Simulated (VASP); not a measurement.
# Ta2O5 (C2) in VASP: notebook

Runs on Ta2O5. Level: r2SCAN. Tasks: single point.

Program: VASP 6.6.1. These are calculated values, not measurements. Logs are shortened: lines on timing, memory, paths and dates and some standing lists are left out, and cuts for length are marked.

**1. The cell of the first run**

The structure is monoclinic, space group C2 (No. 5). The conventional cell has a = 5.847 Å, b = 4.975 Å, c = 5.595 Å, α = 90.00°, β = 118.22°, γ = 90.00°. Within 2.4 Å of Ta (site symmetry 1) lie 7 O at 1.83 to 2.28 Å. O (site symmetry 1) has 3 Ta at 1.86 to 2.28 Å and 5 O at 2.21 to 2.44 Å within 2.5 Å. O (site symmetry 1) has 2 Ta at 1.83 to 1.93 Å and 6 O at 2.30 to 2.60 Å within 2.7 Å. Within 2.7 Å of O (site symmetry 2) lie 4 Ta at 2.08 to 2.28 Å and 6 O at 2.24 to 2.51 Å.

**2. Single point, r2SCAN (strain -0.030 along x and y, -0.030 along z)**

File POSCAR:

```
Ta2O5
1.0
    2.9236397086     -2.4877102245      0.0078131216
    2.9236397086      2.4877102245      0.0078131216
   -2.6583952165      0.0000000000      4.9226720239
Ta O
2 5
Direct
    0.2283136835      0.1530344410      0.2937755656
    0.8469655590      0.7716863165      0.7062244344
    0.6330858335      0.2167974832      0.6478207565
    0.2364297572      0.1138242488      0.9596519125
    0.2768258988      0.7231741012      0.5000000000
    0.8861757512      0.7635702428      0.0403480875
    0.7832025168      0.3669141665      0.3521792435
```

File INCAR.step1:

```
ALGO = Normal
EDIFF = 1E-4
ENCUT = 520
GGA = PE
ISMEAR = 0
LASPH = True
LCHARG = False
LREAL = False
LWAVE = True
NBANDS = 35
NELM = 100
PREC = Accurate
SIGMA = 0.05
```

File INCAR.step2:

```
ALGO = Normal
EDIFF = 1E-6
ENCUT = 520
ISIF = 2
ISMEAR = 0
ISTART = 1
LASPH = True
LCHARG = False
LMIXTAU = True
LREAL = False
LWAVE = False
METAGGA = R2SCAN
NBANDS = 35
NELM = 100
PREC = Accurate
SIGMA = 0.05
```

File KPOINTS:

```
k-points
0
Gamma
  6 6 6
```

Potentials or basis: VASP PAW PBE potentials, release 64 (Ta_pv, O).

The run is started by

```console
$ cat potpaw_PBE.64/Ta_pv/POTCAR potpaw_PBE.64/O/POTCAR > POTCAR
$ cp INCAR.step1 INCAR
$ mpirun -np 1 vasp_std > vasp.out
$ cp INCAR.step2 INCAR
$ mpirun -np 1 vasp_std > vasp.out
```

OUTCAR:

```text
EDIFF = 1E-6
   ENCUT = 520
   ISIF = 2
   ISMEAR = 0
   ISTART = 1
   LASPH = True
   LREAL = False
   METAGGA = R2SCAN
   NELM = 100
   PREC = Accurate

 ion  position               nearest neighbor table
   1  0.228  0.153  0.294-   4 1.83   7 1.86   6 1.93   3 1.99   5 2.08   7 2.28   5 2.28   2 2.97
                             2 3.24   2 3.24   2 3.24
   2  0.847  0.772  0.706-   6 1.83   3 1.86   4 1.93   7 1.99   5 2.08   3 2.28   5 2.28   1 2.97
                             1 3.24   1 3.24   1 3.24
   3  0.633  0.217  0.648-   2 1.86   1 1.99   2 2.28
   4  0.236  0.114  0.960-   1 1.83   2 1.93
   5  0.277  0.723  0.500-   2 2.08   1 2.08   2 2.28   1 2.28
   6  0.886  0.764  0.040-   2 1.83   1 1.93
   7  0.783  0.367  0.352-   1 1.86   2 1.99   1 2.28

  LATTYP: Found a base centered monoclinic cell.
 ALAT       =     5.8473002969
 B/A-ratio  =     0.8508918982
 C/A-ratio  =     0.9567867228
 COS(beta)  =    -0.4728168813

  Lattice vectors:

 A1 = (   2.9236397086,  -2.4877102245,   0.0078131216)
 A2 = (   2.9236397086,   2.4877102245,   0.0078131216)
 A3 = (  -2.6583952165,   0.0000000000,   4.9226720239)

Analysis of symmetry for initial positions (statically):
=====================================================================
 Subroutine PRICEL returns:
 Original cell was already a primitive cell.

 Routine SETGRP: Setting up the symmetry group for a
 base centered monoclinic supercell.

 Subroutine GETGRP returns: Found  2 space group operations
 (whereof  2 operations were pure point group operations)
 out of a pool of  4 trial point group operations.

The static configuration has the point symmetry C_2 .

Analysis of symmetry for dynamics (positions and initial velocities):
=====================================================================
 Subroutine PRICEL returns:
 Original cell was already a primitive cell.

 Routine SETGRP: Setting up the symmetry group for a
 base centered monoclinic supercell.

 Subroutine GETGRP returns: Found  2 space group operations
 (whereof  2 operations were pure point group operations)
 out of a pool of  4 trial point group operations.

The dynamic configuration has the point symmetry C_2 .

 Subroutine INISYM returns: Found  2 space group operations
 (whereof  2 operations are pure point group operations),
 and found     1 'primitive' translations

----------------------------------------------------------------------------------------

                                     Primitive cell

  volume of cell :      71.7102

  direct lattice vectors                    reciprocal lattice vectors
     2.923639709 -2.487710224  0.007813122     0.170773249 -0.200988039  0.092222839
     2.923639709  2.487710224  0.007813122     0.170773249  0.200988039  0.092222839
    -2.658395217  0.000000000  4.922672024    -0.000542093  0.000000000  0.202848961

  length of vectors
     3.838806110  3.838806110  5.594619288     0.279400692  0.279400692  0.202849685

  position of ions in fractional coordinates (direct lattice)
     0.228313683  0.153034441  0.293775566
     0.846965559  0.771686317  0.706224434
     0.633085833  0.216797483  0.647820757
     0.236429757  0.113824249  0.959651913
     0.276825899  0.723174101  0.500000000
     0.886175751  0.763570243  0.040348087
     0.783202517  0.366914167  0.352179243

  ion indices of the primitive-cell ions
   primitive index   ion index
                 1           1
                 2           2
                 3           3
                 4           4
                 5           5
                 6           6
                 7           7

----------------------------------------------------------------------------------------

 KPOINTS: k-points

Automatic generation of k-mesh.
 Grid dimensions read from file:
 generate k-points for:    6    6    6

 Generating k-lattice:

  Cartesian coordinates                     Fractional coordinates (reciprocal lattice)
     0.028462208 -0.033498007  0.015370473     0.166666667  0.000000000  0.000000000
     0.028462208  0.033498007  0.015370473     0.000000000  0.166666667  0.000000000
    -0.000090349  0.000000000  0.033808160     0.000000000  0.000000000  0.166666667

  Length of vectors
     0.046566782  0.046566782  0.033808281

  Shift w.r.t. Gamma in fractional coordinates (k-lattice)
     0.000000000  0.000000000  0.000000000

 Subroutine IBZKPT returns following result:
 ===========================================

 Found     68 irreducible k-points:

 Following reciprocal coordinates:
            Coordinates               Weight
  0.000000  0.000000  0.000000      1.000000
  0.166667 -0.000000  0.000000      4.000000
  0.333333 -0.000000  0.000000      4.000000
  0.500000  0.000000  0.000000      2.000000
  0.166667  0.166667  0.000000      2.000000
  0.333333  0.166667  0.000000      4.000000
[... 16 lines left out ...]
 -0.333333  0.166667  0.166667      4.000000
 -0.166667  0.166667  0.166667      4.000000
 [... further k-points ...]
   k-points           NKPTS =     68   k-points in BZ     NKDIM =     68   number of bands    NBANDS=     35
   number of dos      NEDOS =    301   number of ions     NIONS =      7
   total plane-waves  NPLWV =  37800
   dimension x,y,z NGX =    30 NGY =   30 NGZ =   42
   dimension x,y,z NGXF=    60 NGYF=   60 NGZF=   84
   ions per type =               2   5
   NGX,Y,Z   is equivalent  to a cutoff of  12.99, 12.99, 12.48 a.u.
   NGXF,Y,Z  is equivalent  to a cutoff of  25.98, 25.98, 24.96 a.u.
 SYSTEM =  unknown system
   PREC   = accura    normal or accurate (medium, high low for compatibility)
   ISTART =      1    job   : 0-new  1-cont  2-samecut
   ICHARG =      0    charge: 1-file 2-atom 10-const
   ISPIN  =      1    spin polarized calculation?
   LNONCOLLINEAR =      F non collinear calculations
   LSORBIT =      F    spin-orbit coupling
   LASPH  =      T    aspherical Exc in radial PAW
   ENCUT  =  520.0 eV  38.22 Ry    6.18 a.u.   7.14  7.14 10.40*2*pi/ulx,y,z
   NELM   =    100;   NELMIN=  2; NELMDL=  0     # of ELM steps
   EDIFF  = 0.1E-05   stopping-criterion for ELM
   LREAL  =      F    real-space projection
   EDIFFG = 0.1E-04   stopping-criterion for IOM
   NSW    =      0    number of steps for IOM
   IBRION =     -1    ionic relax: 0-MD 1-quasi-New 2-CG
   NFREE  =      0    steps in history (QN), initial steepest desc. (CG)
   ISIF   =      2    stress and relaxation
   ISYM   =      2    0-nonsym 1-usesym 2-fastsym
   POTIM  = 0.5000    time-step for ionic-motion
   TEBEG  =    0.0;   TEEND  =   0.0 temperature during run
   PSTRESS=    0.0 pullay stress
   NELECT =      52.0000    total number of electrons
   NUPDOWN=      -1.0000    fix difference up-down
   EMIN   =  10.00;   EMAX   =-10.00  energy-range for DOS
   EFERMI =   0.00;   METHOD = LEGACY
   ISMEAR =     0;   SIGMA  =   0.05  broadening in eV -4-tet -1-fermi 0-gaus
   EFERMI_NEDOS =   21; number of points for ismear=-14 and -15
   IALGO  =     38    algorithm
   IMIX   =      4    mixing-type and parameters
     AMIX     =   0.40;   BMIX     =  1.00
     AMIX_MAG =   1.60;   BMIX_MAG =  1.00
  volume/ion in A,a.u.               =      10.24        69.13
  Fermi-wavevector in a.u.,A,eV,Ry     =   1.470784  2.779379 29.432212  2.163207
  Thomas-Fermi vector in A             =   2.585999
   LORBIT       =      0    0 simple, 1 ext, 2 COOP (PROOUT), +10 PAW based schemes
   METAGGA = R2SCAN    functional components
   LHFCALC =     F    Hartree Fock is set to
   AEXX    =    0.0000 exact exchange contribution
   IVDW    =     0    specifies the selected vdW correction
   LEPSILON=     F    determine dielectric tensor
   LRPA    =     F    only Hartree local field effects (RPA)
 non-spin polarized calculation
 Gauss-broadening in eV      SIGMA  =   0.05
  energy-cutoff  :      520.00
  volume of cell :       71.71
 maximum number of plane-waves:      1948
 NGX is ok and might be reduce to    30
   NGX = 15   NGY = 15   NGZ = 21

 number of electron      51.9999995 magnetization

 Free energy of the ion-electron system (eV)
  ---------------------------------------------------
  ext. energy  EPLUGINS =         0.00000000
  ---------------------------------------------------
  free energy    TOTEN  =      -144.99774042 eV

  energy without entropy =     -144.99774042  energy(sigma->0) =     -144.99774042

 E-fermi :   3.9950     XC(G=0): -12.6423

 val. band max:        3.7599740547   @ k =   0.0000   0.0000   0.0000
 cond. band min:       6.7367741049   @ k =   0.5000   0.0000   0.0000
 fundamental gap:      2.9768000501
 Fermi energy:         3.9949567814

 k-point     1 :       0.0000    0.0000    0.0000
  band No.  band energies     occupation
      1     -32.3892      2.00000
      2     -32.0514      2.00000
      3     -31.8391      2.00000
      4     -31.8306      2.00000
      5     -31.7432      2.00000
      6     -31.5723      2.00000
[... 27 lines left out ...]
     34      11.3963      0.00000
     35      12.5104      0.00000

 k-point     2 :       0.1667   -0.0000    0.0000
  band No.  band energies     occupation
      1     -32.3646      2.00000
      2     -32.0604      2.00000
      3     -31.8671      2.00000
      4     -31.8309      2.00000
      5     -31.7447      2.00000
      6     -31.5998      2.00000
[... 27 lines left out ...]
     34      11.5022      0.00000
     35      12.3580      0.00000

 k-point     3 :       0.3333   -0.0000    0.0000
  band No.  band energies     occupation
      1     -32.3120      2.00000
      2     -32.0662      2.00000
      3     -31.9217      2.00000
      4     -31.8625      2.00000
      5     -31.7316      2.00000
      6     -31.6560      2.00000
[... 27 lines left out ...]
     34      11.7289      0.00000
     35      12.3660      0.00000
[... 723 lines left out ...]
 k-point    23 :      -0.3333    0.1667    0.1667
  band No.  band energies     occupation
      1     -32.3542      2.00000
      2     -32.0767      2.00000
      3     -31.9551      2.00000
      4     -31.8231      2.00000
      5     -31.7906      2.00000
      6     -31.5803      2.00000
[... 27 lines left out ...]
     34      11.7768      0.00000
     35      12.2517      0.00000

 k-point    24 :      -0.1667    0.1667    0.1667
  band No.  band energies     occupation
      1     -32.3454      2.00000
      2     -32.0591      2.00000
      3     -31.9169      2.00000
      4     -31.8297      2.00000
      5     -31.7559      2.00000
      6     -31.6019      2.00000
[... 27 lines left out ...]
     34      11.7961      0.00000
     35      12.4196      0.00000

 [... further k-points ...]
[... 5 lines left out ...]
  --------------------------------------------------------------------------------------
  -------------------------------------------------------------------------------------
  Total       13.9115846     11.9400291     18.7199987      0.0000000      0.0000000      1.4986970
  in kB      310.8181212    266.7688498    418.2496112      0.0000000      0.0000000     33.4844809
  external PRESSURE =     331.9455274 kB  Pullay stress =       0.0000000 kB

 VOLUME and BASIS-vectors are now :
 -----------------------------------------------------------------------------
  energy-cutoff  :      520.00
  volume of cell :       71.71
      direct lattice vectors                 reciprocal lattice vectors
     2.923639709 -2.487710224  0.007813122     0.170773249 -0.200988039  0.092222839
     2.923639709  2.487710224  0.007813122     0.170773249  0.200988039  0.092222839
    -2.658395217  0.000000000  4.922672024    -0.000542093  0.000000000  0.202848961

 POSITION                                       TOTAL-FORCE (eV/Angst)
 -----------------------------------------------------------------------------------
      0.33395     -0.18727      1.44914         0.215644     -1.243834      0.956098
      2.85493     -0.18727      3.48916        -0.215644     -1.243834     -0.956098
      0.76259     -1.03560      3.19565         0.715060      1.014490      0.913368
     -1.52712     -0.30501      4.72679         2.193688     -0.180509     -0.981961
      1.59444      1.11038      2.46915         0.000000      0.819706     -0.000000
      4.71600     -0.30501      0.21151        -2.193688     -0.180509      0.981961
      2.42630     -1.03560      1.74265        -0.715060      1.014490     -0.913368
 -----------------------------------------------------------------------------------
    total drift:                               -0.000000     -0.000871      0.000000

  FREE ENERGIE OF THE ION-ELECTRON SYSTEM (eV)
  ---------------------------------------------------
  free  energy   TOTEN  =      -144.9977404228 eV

  energy  without entropy=     -144.9977404228  energy(sigma->0) =     -144.99774042
```

It took 4.5 min on 1 thread of Intel Xeon 6975P-C (Granite Rapids), shared host; peak memory 0.28 GiB.

Results:

```yaml
Free_energy: -144.9977 eV
Pressure: 33.2 GPa
Largest_force: 2.410 eV/Å
Band_gap_on_the_k_mesh: 2.98 eV (least direct gap 3.67 eV)
```

Forces on the atoms (eV/Å):
```
Ta   0.216 -1.244  0.956
Ta  -0.216 -1.244 -0.956
O    0.715  1.014  0.913
O    2.194 -0.181 -0.982
O    0.000  0.820  0.000
O   -2.194 -0.181  0.982
O   -0.715  1.014 -0.913
```

Stress tensor (GPa, compression positive):
```
31.08  0.00  3.35
 0.00 26.68  0.00
 3.35  0.00 41.82
```

Caveat: the cell differs from its parent crystal (strain -0.030 along x and y, -0.030 along z); the stress differs along the axes, from 27 to 42 GPa; the PAW data sets were made with another functional, which shifts forces and pressure a little; spin-orbit coupling is left out, which moves the levels of the heavy elements. A k mesh can miss the band edges.

**3. Single point, r2SCAN (strain -0.030 along x and y, -0.015 along z)**

Edit POSCAR of step 2 so:

```diff
@@ -2,5 +2,5 @@
 1.0
-    2.9236397086     -2.4877102245      0.0078131216
-    2.9236397086      2.4877102245      0.0078131216
-   -2.6583952165      0.0000000000      4.9226720239
+    2.9236397086     -2.4877102245      0.0079339430
+    2.9236397086      2.4877102245      0.0079339430
+   -2.6583952165      0.0000000000      4.9987958181
 Ta O
```

File INCAR.step1:

```
  ALGO = Normal
  EDIFF = 1E-4
  ENCUT = 520
  GGA = PE
  ISMEAR = 0
  LASPH = T
  LCHARG = F
  LREAL = F
  LWAVE = T
  NBANDS = 35
  NELM = 80
  PREC = Accurate
  SIGMA = 0.05
```

File INCAR.step2:

```
  ALGO = Normal
  EDIFF = 1E-6
  ENCUT = 520
  ISIF = 2
  ISMEAR = 0
  ISTART = 1
  LASPH = T
  LCHARG = F
  LMIXTAU = T
  LREAL = F
  LWAVE = F
  METAGGA = R2SCAN
  NBANDS = 35
  NELM = 80
  PREC = Accurate
  SIGMA = 0.05
```

KPOINTS is that of step 2.

Potentials or basis: VASP PAW PBE potentials, release 64 (Ta_pv, O).

The run is started by

```console
$ cat potpaw_PBE.64/Ta_pv/POTCAR potpaw_PBE.64/O/POTCAR > POTCAR
$ cp INCAR.step1 INCAR
$ mpirun -np 1 vasp_std > vasp.out
$ cp INCAR.step2 INCAR
$ mpirun -np 1 vasp_std > vasp.out
```

Run time: 4.7 min. Hardware: 1 thread of Intel Xeon 6975P-C (Granite Rapids), shared host; peak memory 0.29 GiB.

Results (log left out):

| Property | Result |
| --- | --- |
| Free energy | -145.2427 eV |
| Pressure | 25.8 GPa |
| Largest force | 1.863 eV/Å |
| Band gap on the k mesh | 2.95 eV (least direct gap 3.58 eV) |

Forces on the atoms (eV/Å):
```
Ta   0.284 -1.332  0.241
Ta  -0.284 -1.332 -0.241
O    0.741  1.074  0.628
O    1.739 -0.154 -0.650
O    0.000  0.823  0.000
O   -1.739 -0.154  0.650
O   -0.741  1.074 -0.628
```

Stress tensor (GPa, compression positive):
```
25.77  0.00  2.95
 0.00 23.11  0.00
 2.95  0.00 28.61
```

Levels at points of the mesh, in eV from the valence-band top:
| k point | band 22 | band 23 | band 24 | band 25 | band 26 | band 27 | band 28 | band 29 | band 30 | band 31 |
| --- | --- | --- | --- | --- | --- | --- | --- | --- | --- | --- |
| (0.00, 0.00, 0.00) | -2.17 | -1.96 | -1.56 | -1.10 | 0.00 | 4.21 | 4.65 | 4.94 | 5.28 | 5.96 |
| (0.50, 0.00, 0.00) | -2.18 | -1.69 | -1.07 | -0.84 | -0.66 | 2.95 | 4.55 | 4.94 | 5.54 | 6.39 |
| (0.50, 0.50, 0.00) | -2.16 | -1.57 | -1.11 | -0.37 | -0.21 | 3.46 | 3.71 | 4.72 | 5.65 | 6.05 |
| (0.00, 0.00, 0.50) | -2.22 | -2.03 | -1.14 | -1.00 | -0.75 | 4.78 | 4.86 | 4.91 | 5.59 | 6.13 |
| (0.50, 0.00, 0.50) | -1.96 | -1.75 | -1.40 | -1.18 | -0.57 | 3.91 | 4.45 | 5.00 | 5.60 | 6.03 |
| (0.50, 0.50, 0.50) | -1.96 | -1.92 | -0.99 | -0.75 | -0.07 | 3.50 | 4.07 | 4.33 | 5.19 | 6.04 |

Caveat: the cell differs from its parent crystal (strain -0.030 along x and y, -0.015 along z); the stress differs along the axes, from 23 to 29 GPa; the PAW data sets were made with another functional, which shifts forces and pressure a little; spin-orbit coupling is left out, which moves the levels of the heavy elements.

**4. Single point, r2SCAN (strain -0.030 along x and y, +0.000 along z)**

Edit POSCAR of step 3 so:

```diff
@@ -2,5 +2,5 @@
 1.0
-    2.9236397086     -2.4877102245      0.0079339430
-    2.9236397086      2.4877102245      0.0079339430
-   -2.6583952165      0.0000000000      4.9987958181
+    2.9236397086     -2.4877102245      0.0080547645
+    2.9236397086      2.4877102245      0.0080547645
+   -2.6583952165      0.0000000000      5.0749196123
 Ta O
```

File INCAR.step1:

```
SYSTEM = Ta2O5
PREC = Accurate
ENCUT = 520
ISMEAR = 0
SIGMA = 0.05
LREAL = .FALSE.
LASPH = .TRUE.
NELM = 100
NBANDS = 35
GGA = PE
ALGO = Normal
EDIFF = 1E-4
LWAVE = .TRUE.
LCHARG = .FALSE.
```

File INCAR.step2:

```
SYSTEM = Ta2O5
PREC = Accurate
ENCUT = 520
EDIFF = 1E-6
ISMEAR = 0
SIGMA = 0.05
LREAL = .FALSE.
LASPH = .TRUE.
NELM = 100
ALGO = Normal
ISIF = 2
LWAVE = .FALSE.
LCHARG = .TRUE.
METAGGA = R2SCAN
LMIXTAU = .TRUE.
LELF = .TRUE.
LVHAR = .TRUE.
NBANDS = 35
ISTART = 1
```

File KPOINTS:

```
regular mesh
0
G
  6 6 6
  0 0 0
```

The run is started by

```console
$ cat potpaw_PBE.64/Ta_pv/POTCAR potpaw_PBE.64/O/POTCAR > POTCAR
$ cp INCAR.step1 INCAR
$ mpirun -np 1 vasp_std > vasp.out
$ cp INCAR.step2 INCAR
$ mpirun -np 1 vasp_std > vasp.out
```

Wall time 5.6 min (1 thread of Intel Xeon 6975P-C (Granite Rapids), shared host); peak memory 0.29 GiB.

It converged, with:

```yaml
Free_energy: -145.4003 eV
Pressure: 19.1 GPa
Largest_force: 1.482 eV/Å
Band_gap_on_the_k_mesh: 2.82 eV (least direct gap 3.34 eV)
```

Forces on the atoms (eV/Å):
```
Ta   0.323 -1.390 -0.403
Ta  -0.323 -1.390  0.403
O    0.770  1.111  0.381
O    1.333 -0.131 -0.380
O    0.000  0.819  0.000
O   -1.333 -0.131  0.380
O   -0.770  1.111 -0.381
```

Stress tensor (GPa, compression positive):
```
20.95  0.00  2.50
 0.00 19.83  0.00
 2.50  0.00 16.60
```

Levels at points of the mesh, in eV from the valence-band top:
```csv
k point,band 22,band 23,band 24,band 25,band 26,band 27,band 28,band 29,band 30,band 31
"(0.00, 0.00, 0.00)",-2.20,-1.98,-1.54,-1.12,-0.09,4.07,4.49,4.76,5.21,5.78
"(0.50, 0.00, 0.00)",-2.22,-1.67,-1.18,-0.82,-0.69,2.82,4.40,4.77,5.33,6.18
"(0.50, 0.50, 0.00)",-2.19,-1.64,-1.09,-0.41,-0.14,3.30,3.59,4.58,5.37,5.79
"(0.00, 0.00, 0.50)",-2.29,-2.12,-1.22,-0.99,-0.71,4.58,4.68,4.74,5.47,5.91
"(0.50, 0.00, 0.50)",-2.00,-1.79,-1.39,-1.22,-0.57,3.77,4.28,4.86,5.39,5.80
"(0.50, 0.50, 0.50)",-1.98,-1.98,-0.89,-0.87,0.00,3.34,3.93,4.17,5.02,5.85
```

Caveat: the cell differs from its parent crystal (strain -0.030 along x and y, +0.000 along z); the cell stands under pressure; the PAW data sets were made with another functional, which shifts forces and pressure a little; spin-orbit coupling is left out, which moves the levels of the heavy elements.

[end of part 1 of 2]
